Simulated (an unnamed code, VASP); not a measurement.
# NiH2O2: VASP beside the unnamed code, part 2 of 3

Aim: how closely do two programs agree when they are given the same cell, functional and k mesh? The cell is taken from a series of runs on this material, whose earlier steps may have relaxed, scaled, displaced or heated it; both programs get it as it stands.

VASP 6.6.1 and the unnamed code.

So far: Set-up; the unnamed code: zone-centre phonons, PBEsol.

## Step 3: VASP: zone-centre phonons, PBEsol

Level of this step: PBEsol, spin-polarised from a ferromagnetic start; plane waves and PAW (Ni, H, O) (VASP).

The same cell, functional, mesh and smearing now go to VASP, with its own data sets.

Lines of VASP's logs that name or quote its potential files are left out.

File INCAR:

```
SYSTEM = NiH2O2
PREC = Accurate
ENCUT = 600
EDIFF = 1E-08
NELM = 200
ISMEAR = 0
SIGMA = 0.02
LREAL = .FALSE.
ALGO = Normal
GGA = PS
NBANDS = 22
ISPIN = 2
MAGMOM = 1.58 0 0 0.08 0.08
LASPH = .TRUE.
LMAXMIX = 4
LORBIT = 11
LWAVE = .FALSE.
LCHARG = .FALSE.
ISIF = 2
IBRION = 8
LEPSILON = .TRUE.
GGA_COMPAT = .FALSE.
KPAR = 2
```

File POSCAR:

```
NiH2O2
1.0
    3.1197601623      0.0000000000      0.0000000000
   -1.5598800812      2.7017915543      0.0000000000
    0.0000000000      0.0000000000      4.3824021795
Ni H O
1 2 2
Direct
    0.0000000000      0.0000000000      0.0000000000
    0.3333333333      0.6666666667      0.4481432059
    0.6666666667      0.3333333333      0.5518567941
    0.3333333333      0.6666666667      0.2245687898
    0.6666666667      0.3333333333      0.7754312102
```

File KPOINTS:

```
Automatic mesh
0
Gamma
9 9 8
0 0 0
```

PAW data sets: Ni, H and O (PBE family, release 64).

Run with:

```bash
mpirun -np 2 vasp_std
```

The program printed:

```text
[banner, memory and clock lines left out]
running    2 mpi-ranks, on    1 nodes
 distrk:  each k-point on    1 cores,    2 groups
 distr:  one band on    1 cores,    1 groups

 POSCAR found type information on POSCAR NiH O
 POSCAR found :  3 types and       5 ions
|                                                                             |
|               ----> ADVICE to this user running VASP <----                  |
|                                                                             |
|     You enforced a specific xc type in the INCAR file but a different       |
|     [... a line on the potential file left out ...]
|     I HOPE YOU KNOW WHAT YOU ARE DOING!                                     |
|                                                                             |

 LDA part: xc-table for (Slater+PW92), standard interpolation
 POSCAR, INCAR and KPOINTS ok, starting setup
 FFT: planning ... GRIDC
 FFT: planning ... GRID_SOFT
 FFT: planning ... GRID
 WAVECAR not read
 entering main loop
       N       E                     dE             d eps       ncg     rms          rms(c)
DAV:   1     0.177923184016E+03    0.17792E+03   -0.12563E+04  7264   0.134E+03
DAV:   2    -0.145494509604E+02   -0.19247E+03   -0.17796E+03  7596   0.321E+02
DAV:   3    -0.306021029475E+02   -0.16053E+02   -0.15649E+02  8540   0.963E+01
DAV:   4    -0.308362363330E+02   -0.23413E+00   -0.23400E+00  7824   0.116E+01
DAV:   5    -0.308409841900E+02   -0.47479E-02   -0.47477E-02  8584   0.171E+00    0.174E+01
DAV:   6    -0.280202801070E+02    0.28207E+01   -0.21800E+01  9388   0.653E+01    0.187E+01
DAV:   7    -0.273938013274E+02    0.62648E+00   -0.33947E+00  9284   0.497E+01    0.822E+00
DAV:   8    -0.274092948060E+02   -0.15493E-01   -0.41220E-01  8384   0.496E+00    0.494E+00
DAV:   9    -0.273795453897E+02    0.29749E-01   -0.22497E-02  9824   0.342E+00    0.105E+00
DAV:  10    -0.273832941059E+02   -0.37487E-02   -0.80425E-03 10242   0.114E+00    0.208E-01
DAV:  11    -0.273829460153E+02    0.34809E-03   -0.13324E-03 10138   0.810E-01    0.747E-02
DAV:  12    -0.273830557818E+02   -0.10977E-03   -0.34836E-04  7536   0.141E-01    0.472E-02
DAV:  13    -0.273830893410E+02   -0.33559E-04   -0.33614E-05  8046   0.522E-02    0.133E-02
DAV:  14    -0.273830919261E+02   -0.25850E-05   -0.63982E-06  8784   0.252E-02    0.526E-03
DAV:  15    -0.273830927131E+02   -0.78698E-06   -0.14343E-06  8000   0.799E-03    0.252E-03
DAV:  16    -0.273830928277E+02   -0.11459E-06   -0.11526E-07  7698   0.311E-03    0.126E-03
DAV:  17    -0.273830928675E+02   -0.39799E-07   -0.13257E-07  7644   0.251E-03    0.457E-04
DAV:  18    -0.273830928651E+02    0.23522E-08   -0.67260E-09  6240   0.809E-04
   1 F= -.27383093E+02 E0= -.27383093E+02  d E =-.114808E-14  mag=     2.0000
 Linear response reoptimize wavefunctions to high precision
DAV:   1    -0.273830928671E+02   -0.19654E-08   -0.23259E-09  6330   0.358E-04
DAV:   2    -0.273830928671E+02   -0.79581E-11   -0.88714E-11  3660   0.882E-05
 Linear response G [H, r] |phi>, progress :
  Direction:   1
       N       E                     dE             d eps       ncg     rms
RMM:   1    -0.804650048074E+02   -0.80465E+02    0.10701E+02 13929   0.877E+01
RMM:   2    -0.770214607648E+02    0.34435E+01   -0.55879E+00 10993   0.251E+01
RMM:   3    -0.773547734021E+02   -0.33331E+00   -0.74665E-01 12476   0.556E+00
RMM:   4    -0.773651486731E+02   -0.10375E-01   -0.45478E-02 13434   0.109E+00
RMM:   5    -0.773659819595E+02   -0.83329E-03   -0.23224E-03 13553   0.270E-01
RMM:   6    -0.773660442558E+02   -0.62296E-04   -0.25729E-04 13768   0.816E-02
RMM:   7    -0.773660520030E+02   -0.77472E-05   -0.28494E-05 13896   0.264E-02
RMM:   8    -0.773660527225E+02   -0.71953E-06   -0.30193E-06 13722   0.797E-03
RMM:   9    -0.773660528169E+02   -0.94422E-07   -0.80822E-07 13734   0.275E-03
RMM:  10    -0.773660528261E+02   -0.91198E-08   -0.35268E-06 13324   0.939E-04
RMM:  11    -0.773660528345E+02   -0.84445E-08   -0.48429E-06 12192   0.357E-04
RMM:  12    -0.773660528164E+02    0.18111E-07   -0.95385E-06 10049   0.162E-04
RMM:  13    -0.773660528396E+02   -0.23204E-07   -0.30563E-06  7828   0.110E-04
RMM:  14    -0.773660528380E+02    0.16076E-08   -0.24525E-06  6587   0.928E-05
RMM:  15    -0.773660528383E+02   -0.34012E-09   -0.36637E-06  6018   0.934E-05
RMM:  16    -0.773660528378E+02    0.55286E-09   -0.37894E-06  5662   0.953E-05
RMM:  17    -0.773660528381E+02   -0.33316E-09   -0.43562E-06  5399   0.953E-05
 Linear response G [H, r] |phi>, progress :
  Direction:   2
       N       E                     dE             d eps       ncg     rms
RMM:   1    -0.794671731417E+02   -0.79467E+02    0.11810E+02 13853   0.884E+01
RMM:   2    -0.759250661161E+02    0.35421E+01   -0.55966E+00 10912   0.256E+01
RMM:   3    -0.762726862899E+02   -0.34762E+00   -0.74081E-01 12404   0.561E+00
[...]
RMM:   1    -0.190394168737E+00   -0.19039E+00   -0.15943E-01 21785   0.290E+00
RMM:   2    -0.178394414738E+00    0.12000E-01   -0.90113E-03 24749   0.784E-01    0.745E-01
RMM:   3    -0.179360836507E+00   -0.96642E-03   -0.39402E-03 25723   0.469E-01    0.387E-01
RMM:   4    -0.178788682376E+00    0.57215E-03   -0.37753E-04 26548   0.157E-01    0.138E-01
RMM:   5    -0.179017936462E+00   -0.22925E-03   -0.11023E-04 27697   0.722E-02    0.363E-02
[...]
RMM:   1    -0.148156293522E-01   -0.14816E-01    0.11944E-02 65687   0.855E-01
RMM:   2    -0.137362604561E-01    0.10794E-02   -0.93782E-04 47960   0.203E-01    0.949E-02
RMM:   3    -0.137806226909E-01   -0.44362E-04   -0.31955E-05 49468   0.381E-02    0.571E-02
RMM:   4    -0.139018878744E-01   -0.12127E-03   -0.17830E-05 47799   0.289E-02    0.158E-02
RMM:   5    -0.139201330425E-01   -0.18245E-04   -0.14727E-06 49987   0.818E-03    0.322E-03
RMM:   6    -0.139139456274E-01    0.61874E-05   -0.10209E-07 50536   0.209E-03    0.169E-03
RMM:   7    -0.139062144909E-01    0.77311E-05   -0.78621E-08 49608   0.150E-03    0.519E-04
RMM:   8    -0.139044898459E-01    0.17246E-05   -0.43812E-10 51973   0.504E-04    0.232E-04
RMM:   9    -0.139038771467E-01    0.61270E-06    0.12498E-08 51155   0.215E-04    0.889E-05
RMM:  10    -0.139037709895E-01    0.10616E-06    0.48391E-09 52790   0.828E-05    0.431E-05
RMM:  11    -0.139037272238E-01    0.43766E-07    0.53155E-09 50997   0.388E-05    0.187E-05
RMM:  12    -0.139037260913E-01    0.11325E-08    0.29619E-09 51503   0.195E-05    0.558E-06
 first order change of Fermi-energy  -0.45856E-06
 force on displaced ion       2 direction 1 :  -1.846   0.000  -0.000
 Born effective charge ion    2 direction 1 :   0.354  -0.000  -0.000
 Linear response progress:
  Degree of freedom:   4/  6
       N       E                     dE             d eps       ncg     rms          rms(c)
RMM:   1    -0.329381498534E-01   -0.32938E-01   -0.31632E-02 19381   0.133E+00
RMM:   2    -0.175796783145E-01    0.15358E-01   -0.26774E-03 11501   0.411E-01    0.250E-01
RMM:   3    -0.172446427999E-01    0.33504E-03   -0.20178E-03 11459   0.291E-01    0.149E-01
RMM:   4    -0.171959910115E-01    0.48652E-04   -0.21629E-04 10963   0.141E-01    0.893E-02
RMM:   5    -0.173326518966E-01   -0.13666E-03   -0.42159E-05 12242   0.442E-02    0.464E-02
RMM:   6    -0.174827544926E-01   -0.15010E-03   -0.24835E-05 11609   0.259E-02    0.101E-02
RMM:   7    -0.175211668666E-01   -0.38412E-04   -0.20976E-06 12294   0.894E-03    0.280E-03
RMM:   8    -0.175244213117E-01   -0.32544E-05    0.95147E-07 12053   0.253E-03    0.129E-03
RMM:   9    -0.175241584369E-01    0.26287E-06    0.75624E-07 11962   0.170E-03    0.562E-04
RMM:  10    -0.175238542535E-01    0.30418E-06    0.37832E-07 12241   0.582E-04    0.269E-04
RMM:  11    -0.175233240991E-01    0.53015E-06    0.11322E-07 12595   0.249E-04    0.663E-05
RMM:  12    -0.175232217757E-01    0.10232E-06    0.43058E-09 12969   0.775E-05    0.278E-05
RMM:  13    -0.175231642263E-01    0.57549E-07    0.43327E-09 12945   0.319E-05    0.145E-05
RMM:  14    -0.175231388271E-01    0.25399E-07   -0.10920E-10 12743   0.147E-05    0.555E-06
RMM:  15    -0.175231303455E-01    0.84816E-08    0.13343E-09 12915   0.600E-06    0.213E-06
 first order change of Fermi-energy   0.55180E+00
 force on displaced ion       2 direction 3 :   0.000  -0.000 -44.853
 Born effective charge ion    2 direction 3 :   0.000   0.000   0.579
 Linear response progress:
  Degree of freedom:   5/  6
       N       E                     dE             d eps       ncg     rms          rms(c)
RMM:   1    -0.362435665931E+00   -0.36244E+00    0.33887E-01 63195   0.346E+00
RMM:   2    -0.355676203636E+00    0.67595E-02   -0.53126E-03 43924   0.713E-01    0.214E-01
RMM:   3    -0.357110369565E+00   -0.14342E-02   -0.76996E-04 48403   0.192E-01    0.121E-01
RMM:   4    -0.358133429412E+00   -0.10231E-02   -0.14559E-04 46026   0.795E-02    0.661E-02
RMM:   5    -0.358722058546E+00   -0.58863E-03   -0.33550E-05 47130   0.384E-02    0.156E-02
RMM:   6    -0.358715312312E+00    0.67462E-05   -0.21643E-06 50785   0.105E-02    0.689E-03
RMM:   7    -0.358677738421E+00    0.37574E-04   -0.59087E-07 50676   0.496E-03    0.195E-03
RMM:   8    -0.358672759152E+00    0.49793E-05   -0.63570E-08 51919   0.175E-03    0.105E-03
RMM:   9    -0.358672818738E+00   -0.59586E-07   -0.13039E-08 51698   0.675E-04    0.578E-04
RMM:  10    -0.358672540200E+00    0.27854E-06   -0.70471E-09 51139   0.309E-04    0.119E-04
RMM:  11    -0.358672780881E+00   -0.24068E-06   -0.10683E-08 50961   0.141E-04    0.575E-05
RMM:  12    -0.358672833705E+00   -0.52824E-07    0.66829E-09 51860   0.657E-05    0.224E-05
RMM:  13    -0.358672840690E+00   -0.69849E-08   -0.56151E-09 51463   0.258E-05    0.109E-05
 first order change of Fermi-energy  -0.14363E-04
 force on displaced ion       4 direction 1 :  -6.474   0.000   0.000
 Born effective charge ion    4 direction 1 :  -1.353   0.000  -0.000
 Linear response progress:
  Degree of freedom:   6/  6
       N       E                     dE             d eps       ncg     rms          rms(c)
RMM:   1    -0.383536126760E+00   -0.38354E+00    0.59111E-01 15901   0.367E+00
RMM:   2    -0.369252320545E+00    0.14284E-01   -0.10590E-02 11193   0.848E-01    0.410E-01
RMM:   3    -0.369714301886E+00   -0.46198E-03   -0.34857E-03 11546   0.430E-01    0.246E-01
RMM:   4    -0.369995225390E+00   -0.28092E-03   -0.45902E-04 10740   0.219E-01    0.162E-01
RMM:   5    -0.370647442538E+00   -0.65222E-03   -0.11968E-04 12209   0.751E-02    0.697E-02
RMM:   6    -0.371018669638E+00   -0.37123E-03   -0.26154E-05 11474   0.396E-02    0.187E-02
RMM:   7    -0.370986743716E+00    0.31926E-04   -0.55147E-06 12468   0.133E-02    0.972E-03
RMM:   8    -0.370948688374E+00    0.38055E-04   -0.97381E-08 11304   0.755E-03    0.166E-03
RMM:   9    -0.370949824049E+00   -0.11357E-05   -0.29531E-07 12911   0.198E-03    0.964E-04
RMM:  10    -0.370950014537E+00   -0.19049E-06   -0.11302E-07 12698   0.807E-04    0.486E-04
RMM:  11    -0.370949682160E+00    0.33238E-06   -0.17682E-07 12848   0.359E-04    0.222E-04
RMM:  12    -0.370949579167E+00    0.10299E-06   -0.50890E-08 12614   0.153E-04    0.830E-05
RMM:  13    -0.370949735643E+00   -0.15648E-06   -0.39180E-08 12486   0.816E-05    0.330E-05
RMM:  14    -0.370949831151E+00   -0.95508E-07   -0.69433E-09 12722   0.307E-05    0.148E-05
RMM:  15    -0.370949888002E+00   -0.56851E-07    0.19384E-10 12834   0.159E-05    0.441E-06
RMM:  16    -0.370949899458E+00   -0.11456E-07    0.86882E-10 12879   0.569E-06    0.168E-06
RMM:  17    -0.370949904690E+00   -0.52324E-08    0.31608E-10 12389   0.244E-06    0.739E-07
 first order change of Fermi-energy  -0.79241E+00
 force on displaced ion       4 direction 3 :   0.000   0.000 -52.707
 Born effective charge ion    4 direction 3 :   0.000  -0.000  -1.281
 Born effective charges drift removed
 Linear response finished
```

Hardware: 2 MPI ranks of AMD EPYC 9R45 (Zen 5), shared host.

(Part 2 of 3 ends here.)

[Lines on the potential files, build, host, timing and source positions are cut from VASP's logs without a mark.]

[Logs are printed without paths, hosts, clocks, repeated set-up lines and the standing remarks that a program may print on its own settings, such as how far it seeks lower states.]

[Hosts, paths, dates, database ids (printed as entryN), source tags and the programs' standing remarks are cut or masked in the printed files.]

[VASP runs that did not converge can be left out without a line of their own.]
